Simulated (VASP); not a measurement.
# LuSi2Rh2: the relaxed cell at several levels of theory

Which functional gives which lattice for LuSi2Rh2? The starting structure is a measured crystal structure from the Crystallography Open Database. The first relaxation on each setting starts from this cell expanded by 3 % in volume.

Program: VASP 6.6.1. Level of theory: Kohn-Sham DFT with plane waves and PAW; PBEsol, LDA, PBE, PBEsol + D3(BJ), r2SCAN, r2SCAN + rVV10, rev-vdW-DF2 and BLYP. Results are calculated unless marked as measured.

## (1) The starting structure

It takes space group I4/mmm (No. 139, tetragonal). Conventional cell: a = 4.005 Å, b = 4.005 Å, c = 9.830 Å, α = 90.00°, β = 90.00°, γ = 90.00°. Nearest to Lu lie 10 Si at 3.14 to 3.56 Å and 8 Rh at 3.17 Å. Rh has 4 Si at 2.29 Å and 4 Rh at 2.83 Å and 4 Lu at 3.17 Å nearest. Nearest to Si lie 4 Rh at 2.29 Å and 5 Si at 2.71 to 3.59 Å and 5 Lu at 3.14 to 3.56 Å. Farther neighbours are not listed.

Structure file:

```
Lu Rh Si
1.0
    -4.00500    0.00000    0.00000
     0.00000    4.00500    0.00000
     2.00250   -2.00250   -4.91500
Lu Rh Si
1 2 2
Direct
  0.00000 0.00000 0.00000
  0.25000 0.75000 0.50000
  0.75000 0.25000 0.50000
  0.36200 0.36200 0.72400
  0.63800 0.63800 0.27600
```

## (2) Relaxation with PBEsol

PBEsol restores the gradient expansion of exchange and is tuned for the cells of solids. This run starts from the cell of an earlier relaxation, which isn't shown; the restart sets up the plane waves anew.

Input file INCAR:

```
SYSTEM = LuSi2Rh2
PREC = Accurate
ENCUT = 450
EDIFF = 1E-06
NELM = 100
ISMEAR = 1
SIGMA = 0.15
LREAL = .FALSE.
ALGO = Normal
GGA = PS
NBANDS = 29
LASPH = .TRUE.
LORBIT = 11
LWAVE = .FALSE.
LCHARG = .FALSE.
KPAR = 8
IBRION = 2
NSW = 50
ISIF = 3
EDIFFG = -0.006
```

Input file POSCAR:

```
LuSi2Rh2
1.0
   -3.9834251790      0.0000000000      0.0000000000
    0.0000000000      3.9834251790      0.0000000000
    1.9917125895     -1.9917125895     -4.9127101313
Lu Rh Si
1 2 2
Direct
    0.0000000000      0.0000000000      0.0000000000
    0.2500000000      0.7500000000      0.5000000000
    0.7500000000      0.2500000000      0.5000000000
    0.3798327241      0.3798327241      0.7596654482
    0.6201672759      0.6201672759      0.2403345518
```

Input file KPOINTS:

```
Automatic mesh
0
Gamma
8 8 8
0 0 0
```

PAW data sets: Lu_3, Rh_pv and Si (PBE family, release 64).

Launch:

```sh
> mpirun -np 8 vasp_std
```

Log:

```text
[banner, memory and clock lines left out]
running    8 mpi-ranks, on    1 nodes
 distrk:  each k-point on    1 cores,    8 groups
 distr:  one band on    1 cores,    1 groups

 POSCAR found type information on POSCAR LuRhSi
 POSCAR found :  3 types and       5 ions
|                                                                             |
|           W    W    AA    RRRRR   N    N  II  N    N   GGGG   !!!           |
|           W    W   A  A   R    R  NN   N  II  NN   N  G    G  !!!           |
|           W    W  A    A  R    R  N N  N  II  N N  N  G       !!!           |
|           W WW W  AAAAAA  RRRRR   N  N N  II  N  N N  G  GGG   !            |
|           WW  WW  A    A  R   R   N   NN  II  N   NN  G    G                |
|           W    W  A    A  R    R  N    N  II  N    N   GGGG   !!!           |
|                                                                             |
|     For optimal performance we recommend to set                             |
|       NCORE = 2 up to number-of-cores-per-socket                            |
|     NCORE specifies how many cores store one orbital (NPAR=cpu/NCORE).      |
|     This setting can greatly improve the performance of VASP for DFT.       |
|     The default, NCORE=1 might be grossly inefficient on modern             |
|     multi-core architectures or massively parallel machines. Do your        |
|     Unfortunately you need to use the default for GW and RPA                |
|     calculations (for HF NCORE is supported but not extensively tested      |
|     yet).                                                                   |
|                                                                             |

|                                                                             |
|               ----> ADVICE to this user running VASP <----                  |
|                                                                             |
|     You enforced a specific xc type in the INCAR file but a different       |
|     [... a line on the potential file left out ...]
|     I HOPE YOU KNOW WHAT YOU ARE DOING!                                     |
|                                                                             |

 LDA part: xc-table for (Slater+PW92), standard interpolation
 POSCAR, INCAR and KPOINTS ok, starting setup
 FFT: planning ... GRIDC
 FFT: planning ... GRID_SOFT
 FFT: planning ... GRID
 WAVECAR not read
 entering main loop
       N       E                     dE             d eps       ncg     rms          rms(c)
DAV:   1     0.349602014370E+03    0.34960E+03   -0.23976E+04  5562   0.163E+03
DAV:   2    -0.240034876978E+02   -0.37361E+03   -0.36041E+03  5468   0.657E+02
DAV:   3    -0.399286699365E+02   -0.15925E+02   -0.15282E+02  5658   0.112E+02
DAV:   4    -0.402129627791E+02   -0.28429E+00   -0.28172E+00  5301   0.116E+01
DAV:   5    -0.402175759539E+02   -0.46132E-02   -0.45950E-02  4562   0.123E+00    0.299E+01
DAV:   6    -0.390125709713E+02    0.12050E+01   -0.14621E+01  4659   0.275E+01    0.135E+01
DAV:   7    -0.385700317485E+02    0.44254E+00   -0.55024E+00  5383   0.199E+01    0.110E+01
DAV:   8    -0.383927022221E+02    0.17733E+00   -0.69603E-01  4852   0.661E+00    0.243E+00
DAV:   9    -0.383920871522E+02    0.61507E-03   -0.61642E-02  5419   0.164E+00    0.662E-01
DAV:  10    -0.383899092992E+02    0.21779E-02   -0.18857E-02  4780   0.105E+00    0.182E-01
DAV:  11    -0.383898247550E+02    0.84544E-04   -0.13048E-03  4850   0.311E-01    0.569E-02
DAV:  12    -0.383898121819E+02    0.12573E-04   -0.13023E-04  5734   0.121E-01    0.155E-02
DAV:  13    -0.383898095389E+02    0.26430E-05   -0.11149E-05  4249   0.276E-02    0.480E-03
DAV:  14    -0.383898096080E+02   -0.69103E-07   -0.58129E-07  2416   0.880E-03
   1 F= -.38389810E+02 E0= -.38389824E+02  d E =-.383898E+02
 curvature:   0.00 expect dE= 0.000E+00 dE for cont linesearch  0.000E+00
 trial: gam= 0.00000 g(F)=  0.281E-07 g(S)=  0.720E-05 ort = 0.000E+00 (trialstep = 0.100E+01)
 search vector abs. value=  0.723E-05
 reached required accuracy - stopping structural energy minimisation
```

Elapsed: 11 s, on 8 MPI ranks of Intel Xeon 6975P-C (Granite Rapids), shared host; peak memory 2 GiB.

Lines that name or quote the potential files are left out of all logs, and their timing lines are given in words.

From OUTCAR (step 2):

```text
ion  position               nearest neighbor table
   1  0.000  0.000  0.000-   4 3.05   5 3.05   5 3.05   5 3.05   4 3.05   4 3.05   5 3.05   4 3.05
                             3 3.16   2 3.16   3 3.16   2 3.16   3 3.16   3 3.16   2 3.16   2 3.16
   2  0.250  0.750  0.500-   4 2.37   5 2.37   5 2.37   4 2.37   3 2.82   3 2.82   3 2.82   3 2.82
                             1 3.16   1 3.16   1 3.16   1 3.16
   3  0.750  0.250  0.500-   4 2.37   5 2.37   5 2.37   4 2.37   2 2.82   2 2.82   2 2.82   2 2.82
                             1 3.16   1 3.16   1 3.16   1 3.16
   4  0.380  0.380  0.760-   5 2.36   2 2.37   3 2.37   3 2.37   2 2.37   1 3.05   1 3.05   1 3.05
                             1 3.05
   5  0.620  0.620  0.240-   4 2.36   3 2.37   2 2.37   3 2.37   2 2.37   1 3.05   1 3.05   1 3.05
                             1 3.05

  LATTYP: Found a body centered tetragonal cell.
 ALAT       =     3.9834251790
 C/A-ratio  =     2.4665758289

 Subroutine GETGRP returns: Found 16 space group operations
 (whereof 16 operations were pure point group operations)

The static configuration has the point symmetry D_4h.

 Found     59 irreducible k-points:

   k-points           NKPTS =     59   k-points in BZ     NKDIM =     59   number of bands    NBANDS=     29

   dimension x,y,z NGX =    28 NGY =   28 NGZ =   40
   dimension x,y,z NGXF=    56 NGYF=   56 NGZF=   80

   ENCUT  =  450.0 eV  33.07 Ry    5.75 a.u.   6.89  6.89  9.79*2*pi/ulx,y,z

   NELECT =      47.0000    total number of electrons

 k-points in reciprocal lattice and weights: Automatic mesh
   0.00000000  0.00000000  0.00000000       0.002
   0.12500000  0.00000000  0.00000000       0.016
   0.25000000  0.00000000  0.00000000       0.016
   0.37500000  0.00000000  0.00000000       0.016
   0.50000000  0.00000000  0.00000000       0.008
   0.12500000  0.12500000  0.00000000       0.016
   0.25000000  0.12500000  0.00000000       0.031
   0.37500000  0.12500000  0.00000000       0.031
   0.50000000  0.12500000  0.00000000       0.031
[...]
0.12500000  0.12500000  0.37500000       0.008
   0.00000000  0.00000000  0.50000000       0.002

 average (electrostatic) potential at core
       1 -26.1704       2 -73.5870       3 -73.5870       4 -80.0241       5 -80.0241

 E-fermi :   8.9342

 k-point     1 :       0.0000    0.0000    0.0000
  band No.  band energies     occupation
    ...
     20       6.9924      2.00000
     21       7.7020      2.00000
     22       8.1752      2.00000
     23       8.1752      2.00000
     24       8.5027      2.00037
     25       9.0406      0.07395
     26      11.1166     -0.00000
     27      11.1166     -0.00000
     28      12.0056      0.00000
     29      12.3590      0.00000

 k-point     2 :       0.1250    0.0000    0.0000
  band No.  band energies     occupation
    ...
     20       7.0987      2.00000
     21       7.5363      2.00000
     22       7.7414      2.00000
     23       7.9548      2.00000
     24       8.4793      2.00016
     25       9.4149     -0.00006
     26      10.4723     -0.00000
     27      10.9679     -0.00000
     28      12.7897      0.00000
     29      12.9610      0.00000

 k-point     3 :       0.2500    0.0000    0.0000
  band No.  band energies     occupation
    ...
     20       7.0510      2.00000
     21       7.0762      2.00000
     22       7.0948      2.00000
     23       7.6895      2.00000
     24       8.7269      2.06483
     25       9.3968     -0.00012
     26      10.5322     -0.00000
     27      11.2278     -0.00000
     28      13.3244      0.00000
     29      13.7771      0.00000

  Total       -0.0177668     -0.0177668     -0.0107296      0.0000000      0.0000000      0.0000000
  in kB       -0.3651612     -0.3651612     -0.2205258      0.0000000      0.0000000      0.0000000
  external PRESSURE =      -0.3169494 kB  Pullay stress =       0.0000000 kB

  energy-cutoff  :      450.00
  volume of cell :       77.95
      direct lattice vectors                 reciprocal lattice vectors
    -3.983425179  0.000000000  0.000000000    -0.251040237  0.000000000 -0.101776817
     0.000000000  3.983425179  0.000000000     0.000000000  0.251040237 -0.101776817
     1.991712590 -1.991712590 -4.912710131     0.000000000  0.000000000 -0.203553634

 POSITION                                       TOTAL-FORCE (eV/Angst)
 -----------------------------------------------------------------------------------
      0.00000      0.00000      0.00000        -0.000000     -0.000000      0.000000
      0.00000      1.99171     -2.45636         0.000000     -0.000000      0.000000
     -1.99171      0.00000     -2.45636         0.000000      0.000000      0.000000
      0.00000     -0.00000     -3.73202        -0.000000      0.000000      0.000540
     -1.99171      1.99171     -1.18069         0.000000     -0.000000     -0.000540
 -----------------------------------------------------------------------------------
    total drift:                               -0.000000      0.000000     -0.000000

  FREE ENERGIE OF THE ION-ELECTRON SYSTEM (eV)
  ---------------------------------------------------
  free  energy   TOTEN  =       -38.3898096080 eV

  energy  without entropy=      -38.3898524125  energy(sigma->0) =      -38.38982388

 reached required accuracy - stopping structural energy minimisation

 total charge
# of ion       s       p       d       tot
------------------------------------------
    1        0.344   6.572   1.005   7.921
    2        0.400   6.361   7.284  14.046
    3        0.400   6.361   7.284  14.046
    4        0.751   0.926   0.000   1.677
    5        0.751   0.926   0.000   1.677
--------------------------------------------------
tot          2.647  21.146  15.572  39.365

[... 3 further parts left out ...]
```

The data set Lu_3 holds the 4f electrons frozen in the core, so no f bands or f moments appear. This run has no spin polarisation. Its electron count is odd, so without a moment it is a metal by construction. The PAW data sets were made with PBE, which is usual practice but a small mismatch for other functionals. The run keeps the 16 symmetry operations of its start, so it cannot find a distortion of lower symmetry.

With PBEsol the relaxed cell holds 15.591 Å³ an atom, -1.12 % against the measured cell, with a = 3.983 Å and c = 9.825 Å.

## (3) Relaxation with LDA

LDA, the lowest rung, knows the local density alone. This run starts from the cell of an earlier relaxation, which isn't shown; the restart sets up the plane waves anew.

INCAR: that of step 2 with these lines changed.

```diff
@@ -9,3 +9,3 @@
 ALGO = Normal
-GGA = PS
+GGA = CA
 NBANDS = 29
```

Input file POSCAR:

```
LuSi2Rh2
1.0
   -3.9597677428      0.0000000000      0.0000000000
    0.0000000000      3.9597677428      0.0000000000
    1.9798838714     -1.9798838714     -4.8836053850
Lu Rh Si
1 2 2
Direct
    0.0000000000      0.0000000000      0.0000000000
    0.2500000000      0.7500000000      0.5000000000
    0.7500000000      0.2500000000      0.5000000000
    0.3800068791      0.3800068791      0.7600137582
    0.6199931209      0.6199931209      0.2399862418
```

KPOINTS is that of step 2.

Launch:

```sh
> mpirun -np 8 vasp_std
```

Log:

```text
[banner, memory and clock lines left out]
running    8 mpi-ranks, on    1 nodes
[...]
[... a notice as in an earlier step ...]

 [... a notice as in an earlier step ...]

 LDA part: xc-table for (Slater(with rela. corr.)+CA(PZ))
 , standard interpolation
 POSCAR, INCAR and KPOINTS ok, starting setup
[...]
entering main loop
       N       E                     dE             d eps       ncg     rms          rms(c)
DAV:   1     0.348454734024E+03    0.34845E+03   -0.23994E+04  5522   0.163E+03
DAV:   2    -0.266151390610E+02   -0.37507E+03   -0.36185E+03  5516   0.656E+02
DAV:   3    -0.419109063479E+02   -0.15296E+02   -0.14733E+02  5644   0.112E+02
DAV:   4    -0.421802878007E+02   -0.26938E+00   -0.26773E+00  5284   0.112E+01
[...]
DAV:  12    -0.401153618775E+02    0.28470E-05   -0.98723E-05  5714   0.103E-01    0.211E-02
DAV:  13    -0.401153572074E+02    0.46701E-05   -0.24784E-05  4690   0.400E-02    0.316E-03
DAV:  14    -0.401153572181E+02   -0.10707E-07   -0.67979E-07  2421   0.625E-03
   1 F= -.40115357E+02 E0= -.40115165E+02  d E =-.401154E+02
[...]
reached required accuracy - stopping structural energy minimisation
```

Run time: 11 s. Hardware: 8 MPI ranks; peak memory 1.8 GiB; 69 s of CPU time.

From OUTCAR (step 3):

```text
  Total       -0.0212665     -0.0212665     -0.0268523      0.0000000      0.0000000      0.0000000
  in kB       -0.4449668     -0.4449668     -0.5618388      0.0000000      0.0000000      0.0000000
  external PRESSURE =      -0.4839241 kB  Pullay stress =       0.0000000 kB

 POSITION                                       TOTAL-FORCE (eV/Angst)
 -----------------------------------------------------------------------------------
      0.00000      0.00000      0.00000        -0.000000      0.000000      0.000000
      0.00000      1.97988     -2.44180        -0.000000      0.000000     -0.000000
     -1.97988      0.00000     -2.44180         0.000000     -0.000000      0.000000
      0.00000      0.00000     -3.71161        -0.000000      0.000000     -0.000828
     -1.97988      1.97988     -1.17200        -0.000000      0.000000      0.000828
 -----------------------------------------------------------------------------------
    total drift:                               -0.000000      0.000000     -0.000000

  FREE ENERGIE OF THE ION-ELECTRON SYSTEM (eV)
  ---------------------------------------------------
  free  energy   TOTEN  =       -40.1153572181 eV

  energy  without entropy=      -40.1147815787  energy(sigma->0) =      -40.11516534

[... 2 parts as in an earlier step ...]

[... 2 further parts left out ...]
[key lines of the parts left out:]
E-fermi :   9.0014
```

With LDA the relaxed cell holds 15.315 Å³ an atom, -2.87 % against the measured cell, with a = 3.960 Å and c = 9.767 Å. That is -1.77 % from PBEsol.

## (4) Relaxation with PBE

PBE, the usual starting point, adds the gradient of the density.

INCAR: that of step 3 with these lines changed.

```diff
@@ -9,3 +9,3 @@
 ALGO = Normal
-GGA = CA
+GGA = PE
 NBANDS = 29
```

Input file POSCAR:

```
LuSi2Rh2
1.0
   -4.0446560444      0.0000000000      0.0000000000
    0.0000000000      4.0446560444      0.0000000000
    2.0223280222     -2.0223280222     -4.9636665314
Lu Rh Si
1 2 2
Direct
    0.0000000000      0.0000000000      0.0000000000
    0.2500000000      0.7500000000      0.5000000000
    0.7500000000      0.2500000000      0.5000000000
    0.3620000000      0.3620000000      0.7240000000
    0.6380000000      0.6380000000      0.2760000000
```

KPOINTS is that of step 3.

Launch:

```sh
> mpirun -np 8 vasp_std
```

Log:

```text
[banner, memory and clock lines left out]
running    8 mpi-ranks, on    1 nodes
[...]
[... a notice as in an earlier step ...]

 LDA part: xc-table for (Slater+PW92), standard interpolation
 POSCAR, INCAR and KPOINTS ok, starting setup
[...]
entering main loop
       N       E                     dE             d eps       ncg     rms          rms(c)
DAV:   1     0.352442821498E+03    0.35244E+03   -0.24069E+04  5538   0.162E+03
DAV:   2    -0.203150423086E+02   -0.37276E+03   -0.35986E+03  5484   0.651E+02
DAV:   3    -0.359402812432E+02   -0.15625E+02   -0.15024E+02  5604   0.109E+02
DAV:   4    -0.362143394160E+02   -0.27406E+00   -0.27243E+00  5275   0.114E+01
[...]
DAV:  12    -0.347050772520E+02   -0.11534E-04   -0.11192E-04  5517   0.101E-01    0.316E-02
DAV:  13    -0.347050683342E+02    0.89178E-05   -0.23840E-05  4872   0.406E-02    0.100E-02
DAV:  14    -0.347050674188E+02    0.91540E-06   -0.22620E-06  3046   0.104E-02
   1 F= -.34705067E+02 E0= -.34703861E+02  d E =-.347051E+02
[... from here on, the cycles between the ionic steps are left out ...]
   2 F= -.34936399E+02 E0= -.34936751E+02  d E =-.231331E+00
   3 F= -.35050604E+02 E0= -.35050607E+02  d E =-.345537E+00
   4 F= -.35254570E+02 E0= -.35254256E+02  d E =-.203966E+00
   5 F= -.35263884E+02 E0= -.35263774E+02  d E =-.213279E+00
   6 F= -.35266505E+02 E0= -.35266751E+02  d E =-.262181E-02
   7 F= -.35272310E+02 E0= -.35272387E+02  d E =-.842657E-02
   8 F= -.35273906E+02 E0= -.35274009E+02  d E =-.159578E-02
   9 F= -.35274063E+02 E0= -.35274192E+02  d E =-.175273E-02
  10 F= -.35274153E+02 E0= -.35274253E+02  d E =-.896826E-04
  11 F= -.35274169E+02 E0= -.35274277E+02  d E =-.106114E-03
  12 F= -.35274184E+02 E0= -.35274273E+02  d E =-.150784E-04
  13 F= -.35274186E+02 E0= -.35274280E+02  d E =-.173581E-04
[...]
reached required accuracy - stopping structural energy minimisation
```

Elapsed: 82 s, on 8 MPI ranks; peak memory 2.2 GiB; 8.6 min of CPU time.

From OUTCAR (step 4):

```text
  Total       -0.0085544     -0.0085544     -0.0152158      0.0000000     -0.0000000      0.0000000
  in kB       -0.1705047     -0.1705047     -0.3032800      0.0000000     -0.0000000      0.0000000
  external PRESSURE =      -0.2147631 kB  Pullay stress =       0.0000000 kB

 POSITION                                       TOTAL-FORCE (eV/Angst)
 -----------------------------------------------------------------------------------
      0.00000     -0.00000     -0.00000        -0.000000      0.000000      0.000000
      0.00000      2.01434     -2.47632         0.000000     -0.000000      0.000000
     -2.01434      0.00000     -2.47632        -0.000000     -0.000000      0.000000
     -0.00000      0.00000     -3.76224        -0.000000      0.000000      0.002243
     -2.01434      2.01434     -1.19041         0.000000     -0.000000     -0.002243
 -----------------------------------------------------------------------------------
    total drift:                               -0.000000      0.000000     -0.000000

  FREE ENERGIE OF THE ION-ELECTRON SYSTEM (eV)
  ---------------------------------------------------
  free  energy   TOTEN  =       -35.2741863421 eV

  energy  without entropy=      -35.2744672863  energy(sigma->0) =      -35.27427999

[... 2 parts as in an earlier step ...]

[... 2 further parts left out ...]
[key lines of the parts left out:]
E-fermi :   8.7103
```

Logs of long relaxations may skip ionic steps without a mark.

With PBE the relaxed cell holds 16.077 Å³ an atom, +1.96 % against the measured cell, with a = 4.029 Å and c = 9.905 Å. That is +3.12 % from PBEsol.

(Continued in part 2 of 3.)

[Lines on the potential files, build, host, timing and source positions are cut from VASP's logs without a mark.]

[Logs are printed without paths, hosts, clocks, repeated set-up lines and the standing remarks that a program may print on its own settings, such as how far it seeks lower states.]

[Hosts, paths, dates, database ids (printed as entryN), source tags and the programs' standing remarks are cut or masked in the printed files.]
